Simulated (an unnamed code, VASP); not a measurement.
# Cross-check of CoTe between VASP and the unnamed code, part 2 of 2

One calculation is typed for both programs; each brings its own data sets. How far apart do they land? The two relaxations start from unlike cells of this crystal (the structure described is the unnamed code's start), so only their ends are compared.

VASP 6.6.1 and the unnamed code.

So far: Set-up; VASP: relaxation of cell and atoms, RPBE.

## Step 3: unnamed code: relaxation of cell and atoms, RPBE

Level of this step: the unnamed code beside VASP: Kohn-Sham DFT, plane waves, RPBE (unnamed code).

The unnamed code runs on its default PAW (the set named soft_2) files.

Its own start cell and the same functional, mesh and smearing now go to the unnamed code, which takes its cutoff from its data sets.

input.yaml reads:

```yaml
crystal:
  lattice:
    - [3.886, 0.0, 0.0]
    - [-1.943, 3.3653747191, 0.0]
    - [0.0, 0.0, 5.36]
  atoms:
    - { symbol: Co, position: [0.0, 0.0, 0.0], spin: 3.0 }
    - { symbol: Co, position: [0.0, 0.0, 0.5], spin: 3.0 }
    - { symbol: Te, position: [0.3333333333, 0.6666666667, 0.25] }
    - { symbol: Te, position: [0.6666666667, 0.3333333333, 0.75] }
kpoints:
  mp_grid: { grid: [12, 12, 8] }
hamiltonian:
  xc: rpbe
scf:
  occupations: { method: gaussian, width: 0.1 }
output:
  forces: true
  stress: true
  eigenvalues: true
  populations: true
  write_density: true
  write_potential: true
  elf: true
  volumetric_format: npy
magnetization:
  spin_polarized: true
relax:
  adjacent_minimum: "off"
  f_tol: 0.005
  max_steps: 60
  cell: { stress_tol: 0.03 }
```

The run is started by

```console
$ dft run input.yaml --threads 4 --pin off --max-ram 8192MiB --backend cpu --events-out ev --progress --plain --runs-dir out
```

Numbers of over 12 decimals in the logs are rounded to 6 here.

The program printed:

```text
Engine: dft, aarch64-unknown-linux-gnu
Pseudopotentials: kind: paw
Pseudopotential: Co, paw, valence charge 17, recommended cutoff 420 eV (normal), Co.paw
Pseudopotential: Te, paw, valence charge 16, recommended cutoff 420 eV (normal), Te.paw
Functional definition: RPBE
  parameter kappa = 0.804
  parameter beta = 0.066725
  exchange = rpbe_x(kappa = kappa, mu = beta*pi^2/3)
  correlation = pbe_c(beta = beta)
Crystal: 4 atoms, lattice volume = 70.097 Å³
Basis set: ecut = 420 eV, 1397 PW (Γ), exchange–correlation on 54×54×72 points (8 copies of the dense FFT grid, shifted against one another)
Bands: 44, of which v1, the nominal top of the filled ones, is band 33 counted from 1 (32 counted from 0)
Symmetry: 24 space group operations
Space group: P63/mmc (ITA 194), of the structure as read, at distance tolerance 4.1e-5 Å
Magnetic group: BNS 194.263 (UNI 1493), of the structure as read, at distance tolerance 4.1e-5 Å
k-points: 95 of 1152
Non-local potential: Co, projectors of the file, l = 0: 3, l = 1: 2, l = 2: 3, l = 3: 1
Non-local potential: Te, projectors of the file, l = 0: 2, l = 1: 2, l = 2: 2, l = 3: 2
PAW form: soft (Blöchl's): semilocal exchange-correlation on the pseudo side does not see the compensation charge
PAW frozen core: Co, regenerated for the run's functional, and the local potential with it (the file was generated under x = pbe(κ = 0.804, μ = 0.219515), c = pbe(β = 0.066725))
PAW frozen core: Te, regenerated for the run's functional, and the local potential with it (the file was generated under x = pbe(κ = 0.804, μ = 0.219515), c = pbe(β = 0.066725))
PAW one-centre angular grid: Co, 590 points (default); XC on 64 Gauss nodes
PAW one-centre angular grid: Te, 590 points (default); XC on 64 Gauss nodes
Initial density: superposition of atomic densities (chi_scale 0.1, normalization cell)
Starting moments: Σ|m| = 6 μB on 2 of 4 sites
Initial wavefunctions: pseudopotential atomic-orbital guess
Functional: x = rpbe, c = pbe(β = 0.066725)
iter 1 solved again at ethr=1.02e-3 eV; its pass at ethr=3.10e-3 eV (dr2=6.72e-1 eV) is discarded
SCF iter   1: F=—  HF=-24234.516946 eV  |F-HF|=—  |Δ(HF+E_count)|=         —  Δρ=5.55e-2 (↑4.42e-2 ↓5.55e-2)  dr2=6.79e-1  dr2_m=1.46e0  M=4.219 μB ∫|m|=4.446 μB  β_m=0.30  ethr=1.02e-3  ⟨swp⟩=1.3  Hψ=44142  notcnv=0
Mixer restart at iter 1: flushing history
preconditioner: auto → Kerker (q_TF=auto, 2.701 Å⁻¹)  [metal: Δε(μ)=0.004 eV  Ē_g=9.786 eV  σ=0.100 eV  W_gap=0.02  n_scr=22 (ndim 8)  ℏωp=24.3 eV  f_vac=0.000  D(μ)=5.02/eV (n_scr^D=54)]
spin=Collinear: Kerker preconditioning applied to the charge; magnetization (m = ρ↑ − ρ↓) channel mixes plain (no charge-response kernel on spin).
SCF iter   2: F=—  HF=-24235.895504 eV  |F-HF|=—  |Δ(HF+E_count)|=    1.38e0  Δρ=5.96e-2 (↑3.87e-2 ↓5.96e-2)  dr2=9.27e-1  dr2_m=1.45e0  M=3.854 μB ∫|m|=4.111 μB  β_m=0.65  ethr=1.02e-3  ⟨swp⟩=2.0  Hψ=10310  notcnv=0
SCF iter   3: F=—  HF=-24237.721056 eV  |F-HF|=—  |Δ(HF+E_count)|=    1.83e0  Δρ=6.04e-2 (↑3.34e-2 ↓6.04e-2)  dr2=1.23e0  dr2_m=1.34e0  M=3.343 μB ∫|m|=3.635 μB  β_m=0.12  ethr=1.02e-3  ⟨swp⟩=2.1  Hψ=11981  notcnv=0  defer=244
SCF iter   4: F=—  HF=-24238.023646 eV  |F-HF|=—  |Δ(HF+E_count)|=   3.03e-1  Δρ=3.92e-2 (↑3.92e-2 ↓2.68e-2)  dr2=3.28e-1  dr2_m=5.88e-1  M=3.409 μB ∫|m|=3.642 μB  β_m=0.35  ethr=1.02e-3  ⟨swp⟩=2.3  Hψ=11646  notcnv=0  defer=761
SCF iter   5: F=—  HF=-24239.340567 eV  |F-HF|=—  |Δ(HF+E_count)|=    1.32e0  Δρ=3.02e-2 (↑3.02e-2 ↓1.24e-2)  dr2=2.41e-1  dr2_m=2.05e-1  M=1.890 μB ∫|m|=2.175 μB  β_m=0.75  ethr=4.97e-4  ⟨swp⟩=3.0  Hψ=17843  notcnv=0  defer=792
SCF iter   6: F=—  HF=-24239.440128 eV  |F-HF|=—  |Δ(HF+E_count)|=         —  Δρ=4.25e-2 (↑3.24e-2 ↓4.25e-2)  dr2=4.47e-2  dr2_m=8.72e-1  M=0.362 μB ∫|m|=0.553 μB  β_m=1.00  ethr=3.65e-4  ⟨swp⟩=2.5  Hψ=13800  notcnv=0  defer=808
Mixer restart at iter 6: flushing history
SCF iter   7: F=—  HF=-24239.694909 eV  |F-HF|=—  |Δ(HF+E_count)|=   2.55e-1  Δρ=3.90e-2 (↑3.90e-2 ↓2.53e-2)  dr2=2.09e0  dr2_m=3.14e-2  M=0.291 μB ∫|m|=0.358 μB  β_m=0.75  ethr=7.58e-5  ⟨swp⟩=2.4  Hψ=16342  notcnv=0  defer=808
[...]
SCF 4 converged in 10 iterations: F = -24239.678746 eV  dr2 = 2.13e-10
relax step   4: F+E_penalty+E_count = -24239.67874617 eV  Δ(F+E_penalty+E_count) = -1.470e-5 eV  max|allowed force component| = 2.241e-18 eV/Å  Δτ_max = 0.0000 Å  P = +0.000 GPa  Ω = 72.017 Å³  energy of the carried Pulay correction = -8.438e-4 eV  (10 SCF iters, dr2 threshold 4.44e-9 eV, accepted)
Initial wavefunctions: pseudopotential atomic-orbital guess (no wavefunctions were taken with the density)
[...]
preconditioner: auto → none  [metal: Δε(μ)=0.005 eV  Ē_g=9.306 eV  σ=0.100 eV  W_gap=0.03  n_scr=8 (ndim 8)  ℏωp=24.0 eV  f_vac=0.008  D(μ)=3.84/eV (n_scr^D=34)]
SCF iter   2: F=—  HF=-24239.679477 eV  |F-HF|=—  |Δ(HF+E_count)|=   9.67e-4  Δρ=8.43e-5 (↑8.43e-5 ↓8.43e-5)  dr2=3.30e-6  dr2_m=1.68e-13  M=0.000 μB ∫|m|=0.000 μB  β_m=0.43  ethr=1.08e-8  ⟨swp⟩=2.0  Hψ=14646  notcnv=0
SCF iter   3: F=—  HF=-24239.679524 eV  |F-HF|=—  |Δ(HF+E_count)|=   4.67e-5  Δρ=6.74e-5 (↑6.74e-5 ↓6.74e-5)  dr2=9.60e-7  dr2_m=2.20e-13  M=0.000 μB ∫|m|=0.000 μB  β_m=0.42  ethr=5.00e-9  ⟨swp⟩=2.0  Hψ=14685  notcnv=0
SCF iter   4: F=—  HF=-24239.679593 eV  |F-HF|=—  |Δ(HF+E_count)|=   6.94e-5  Δρ=2.95e-5 (↑2.95e-5 ↓2.95e-5)  dr2=9.87e-8  dr2_m=3.04e-13  M=0.000 μB ∫|m|=0.000 μB  β_m=0.58  ethr=1.46e-9  ⟨swp⟩=1.0  Hψ=8376  notcnv=0
SCF iter   5: F=—  HF=-24239.679610 eV  |F-HF|=—  |Δ(HF+E_count)|=   1.68e-5  Δρ=8.30e-6 (↑8.30e-6 ↓8.30e-6)  dr2=9.47e-9  dr2_m=2.05e-13  M=0.000 μB ∫|m|=0.000 μB  β_m=0.68  ethr=1.50e-10  ⟨swp⟩=1.0  Hψ=8361  notcnv=0
SCF iter   6: F=—  HF=-24239.679611 eV  |F-HF|=—  |Δ(HF+E_count)|=   1.51e-6  Δρ=2.39e-6 (↑2.37e-6 ↓2.39e-6)  dr2=6.63e-9  dr2_m=1.61e-13  M=0.000 μB ∫|m|=0.000 μB  β_m=0.84  ethr=1.44e-11  ⟨swp⟩=2.0  Hψ=11134  notcnv=0
SCF iter   7: F=—  HF=-24239.679612 eV  |F-HF|=—  |Δ(HF+E_count)|=   9.76e-8  Δρ=3.71e-7 (↑3.51e-7 ↓3.71e-7)  dr2=2.47e-10  dr2_m=1.07e-13  M=0.000 μB ∫|m|=0.000 μB  β_m=0.88  ethr=1.00e-11  ⟨swp⟩=2.0  Hψ=14278  notcnv=0
SCF iter   8: F=—  HF=-24239.679616 eV  |F-HF|=—  |Δ(HF+E_count)|=   4.50e-6  Δρ=1.62e-7 (↑1.36e-7 ↓1.62e-7)  dr2=4.60e-11  dr2_m=1.51e-13  M=0.000 μB ∫|m|=0.000 μB  β_m=0.89  ethr=1.00e-12  ⟨swp⟩=2.1  Hψ=11508  notcnv=0
SCF iter   9: F=—  HF=-24239.679616 eV  |F-HF|=—  |Δ(HF+E_count)|=  1.56e-10  Δρ=4.06e-8 (↑3.22e-8 ↓4.06e-8)  dr2=1.50e-12  dr2_m=9.93e-14  M=0.000 μB ∫|m|=0.000 μB  β_m=0.95  ethr=1.00e-12  ⟨swp⟩=2.0  Hψ=9832  notcnv=0
SCF iter  10: F=—  HF=-24239.679616 eV  |F-HF|=—  |Δ(HF+E_count)|=  3.27e-11  Δρ=9.29e-8 (↑8.62e-8 ↓9.29e-8)  dr2=1.98e-11  dr2_m=8.08e-15  M=0.000 μB ∫|m|=0.000 μB  β_m=0.97  ethr=1.00e-12  ⟨swp⟩=1.0  Hψ=8360  notcnv=0
SCF iter  11: F=-24239.679616 eV  HF=-24239.679616 eV  |F-HF|=3.64e-12  |Δ(HF+E_count)|=  7.28e-12  Δρ=1.00e-8 (↑1.00e-8 ↓5.29e-9)  dr2=1.55e-13  dr2_m=3.95e-15  M=0.000 μB ∫|m|=0.000 μB  ethr=1.00e-12  ⟨swp⟩=4.0  Hψ=30735  notcnv=0
the starting moments were not kept: the SCF closed with an absolute magnetisation of 8.4e-7 μB, where they sum to 6 μB in size (2 sites). That is at most 0.1 of that sum. Measured as dr2_m measures the in/out step, that magnetisation stands 7.7e-13 eV from none, at or under the dr2_threshold of 1.4e-11 eV: it is no larger than a step whose dr2_m would equal this threshold.
SCF 5 converged in 11 iterations: F = -24239.679616 eV  dr2 = 1.55e-13
relax step   5: F+E_penalty+E_count = -24239.67961604 eV  Δ(F+E_penalty+E_count) = -8.699e-4 eV  max|allowed force component| = 3.036e-18 eV/Å  Δτ_max = 0.0000 Å  P = +0.006 GPa  Ω = 72.017 Å³  stress off target by 9.79e-3 GPa  SCF on the basis re-selected at this cell (its energy is not comparable with the rows above)  (11 SCF iters)
basis re-selected at this cell: Δ(F+E_penalty+E_count) = -8.699e-4 eV, ΔP = +0.006 GPa vs the last step (what re-selecting the basis moved, of the pressure what is left beyond the Pulay correction that the steps carried, after the strain that the cell walked since its last selection, with what the two solves' SCF thresholds leave and, on support functions, any second-order correction that the steps lacked; it is no m [...]
SCF converged after 11 iterations
Magnetization: 0.0000 μB (33.0000 up, 33.0000 down)
Absolute magnetization: 0.0000 μB (∫|ρ↑−ρ↓|, with the PAW one-centre terms)
Spin contamination: 0.0000 ħ² per cell (⟨S²⟩ above its minimum at these occupations)
Per-site moments (μB) at R_I (Å): [(3.91125787691909e-7, 1.089016), (3.9112578767888087e-7, 1.089016), (-2.1602535410079422e-9, 1.089016), (-2.1602534201274745e-9, 1.089016)]
Free energy (F): -24239.679616 eV
Harris-Foulkes:  -24239.679616 eV  (|F-HF|=3.64e-12)
Internal energy: -24239.660438 eV  (E = F + TS)
E sigma→0 (E₀):  -24239.670027 eV
Entropy (-TS):   -0.019178 eV (-4.794 meV/atom)
Fermi energy:    15.326931 eV
--- Per-component energies (eV) ---
  E_band       = -933.965705
  E_kinetic    = 1271.551490
  E_local      = -8777.231591  (includes V_loc(G=0)·N_el)
  E_nonlocal   = 300.527675
  E_hartree    = 4322.350222
  E_xc         = -566.399535
  E_vxc        = -617.598375  (∫ρ·V_xc dr)
  E_paw        = -12394.460715  (= ΣΔE_a)
  E_vpaw       = -1755.915264  (= ΣTr[D̂ρ^β])
  E_aug_tail   = -0.000125  (compensation charges beyond the density's cutoff)
  E_ewald      = -8395.827252
  E_core_change = -0.170608  (= ΣΔE_core)
  E_smearing   = -0.019178  (= −TS)
  E_closure    = -0.000000  (closes the sum)
  Σ components = -24239.679616   (vs F -24239.679616, Δ=0.00e0)
--- Forces (eV/Å), atoms counted from 1 ---
  atom   1  Co     0.00000000    -0.00000000     0.00000000
  atom   2  Co    -0.00000000     0.00000000     0.00000000
  atom   3  Te     0.00000000    -0.00000000     0.00000000
  atom   4  Te    -0.00000000     0.00000000     0.00000000
  max |Σ_I F_I| component: 5.78e-19 eV/Å
--- Stress (GPa, compression-positive) ---
        0.009788      -0.000000       0.000000
        0.000000       0.009788       0.000000
        0.000000       0.000000      -0.000350
  P = ⅓ Tr σ = 0.0064 GPa (0.064 kbar)
--- Band table (eV; the first three rows and the last of 190) ---
  k-point 0 ↑: bands = [... 29 lower, 14.4037, 14.6969, 14.6969, 15.8483, 16.6110, 17.3730, 17.3730, 17.6822, ... 7 higher]
  k-point 1 ↑: bands = [... 29 lower, 14.4029, 15.0158, 15.0158, 15.6739, 16.1798, 17.3374, 17.3374, 17.8895, ... 7 higher]
  k-point 2 ↑: bands = [... 29 lower, 14.2815, 15.2805, 15.2817, 15.5882, 15.5882, 17.2202, 17.2202, 18.3984, ... 7 higher]
  k-point 94 ↓: bands = [... 29 lower, 14.0287, 14.5591, 14.5591, 14.6597, 14.6597, 17.8596, 17.8596, 20.9844, ... 7 higher]
--- Relaxed structure (4 steps of the walk, 4 accepted, 1 SCFs on fresh bases) ---
  F+E_penalty+E_count = -24239.67961604 eV   max|allowed force component| = 3.036e-18 eV/Å   (the final SCF, on the basis selected at the relaxed cell)
  cell:  # Å, volume = 72.0166 Å³
    - [3.942197, 0.0, 0.0]
    - [-1.971098, 3.414043, 0.0]
    - [0.0, 0.0, 5.350881]
  atoms:
    - { symbol: Co, position: [0, 0, 0] }
    - { symbol: Co, position: [0, 0, 0.5] }
    - { symbol: Te, position: [0.333333, 0.666667, 0.25] }
    - { symbol: Te, position: [0.666667, 0.333333, 0.750000] }
--- Löwdin populations: 4 sites ---
  site symbol       q [e]    m [muB]
     0     Co     16.7548     0.0000
     1     Co     16.7548     0.0000
     2     Te     15.9628     0.0000
     3     Te     15.9628     0.0000
  spilling = 0.008557 (of n_electrons = 66.000000)
```

It took 2.1 min on 4 threads of Arm Neoverse N1, shared host; peak memory 0.75 GiB.

## Step 4: Comparison

Known differences besides the potentials themselves: the data sets hold 66 valence electrons in the unnamed code (on its default PAW (the set named soft_2) files) and 30 in VASP; the cutoff is 420 eV in the unnamed code and 600 eV in VASP; the unnamed code makes its cores anew for this functional, VASP keeps those of its PBE data sets; the unnamed code adds a Pulay correction to the stress that steers its cell, VASP none. Total energies have different zeros and are not compared.

Compared:

| quantity | unnamed code | VASP | difference |
| --- | --- | --- | --- |
| volume (Å³) | 72.02 | 71.84 | +0.24 % |
| edge a after relaxation, in the typed setting (Å) | 3.942 | 3.938 | +0.11 % |
| edge c after relaxation, in the typed setting (Å) | 5.351 | 5.350 | +0.02 % |

## Step 5: Outcome

| Property | Result |
| --- | --- |
| difference in volume (relaxation of cell and atoms, RPBE) | 0.24 % |

**Reading.** The difference in volume is 0.24 % (relaxation of cell and atoms, RPBE), within the 1.2 % picked in this series as the mark of a large difference, as far as the stopping tolerances let one tell. The data sets hold unlike numbers of valence electrons (66 in the unnamed code and 30 in VASP), so part of the differences may come from the potentials. 1 further pair of this series is not shown here. How closely two codes agree says nothing of how well the functional describes the real material.

[Lines on the potential files, build, host, timing and source positions are cut from VASP's logs without a mark.]

[Logs are printed without paths, hosts, clocks, repeated set-up lines and the standing remarks that a program may print on its own settings, such as how far it seeks lower states.]

[Hosts, paths, dates, database ids (printed as entryN), source tags and the programs' standing remarks are cut or masked in the printed files.]

[VASP runs that did not converge can be left out without a line of their own.]
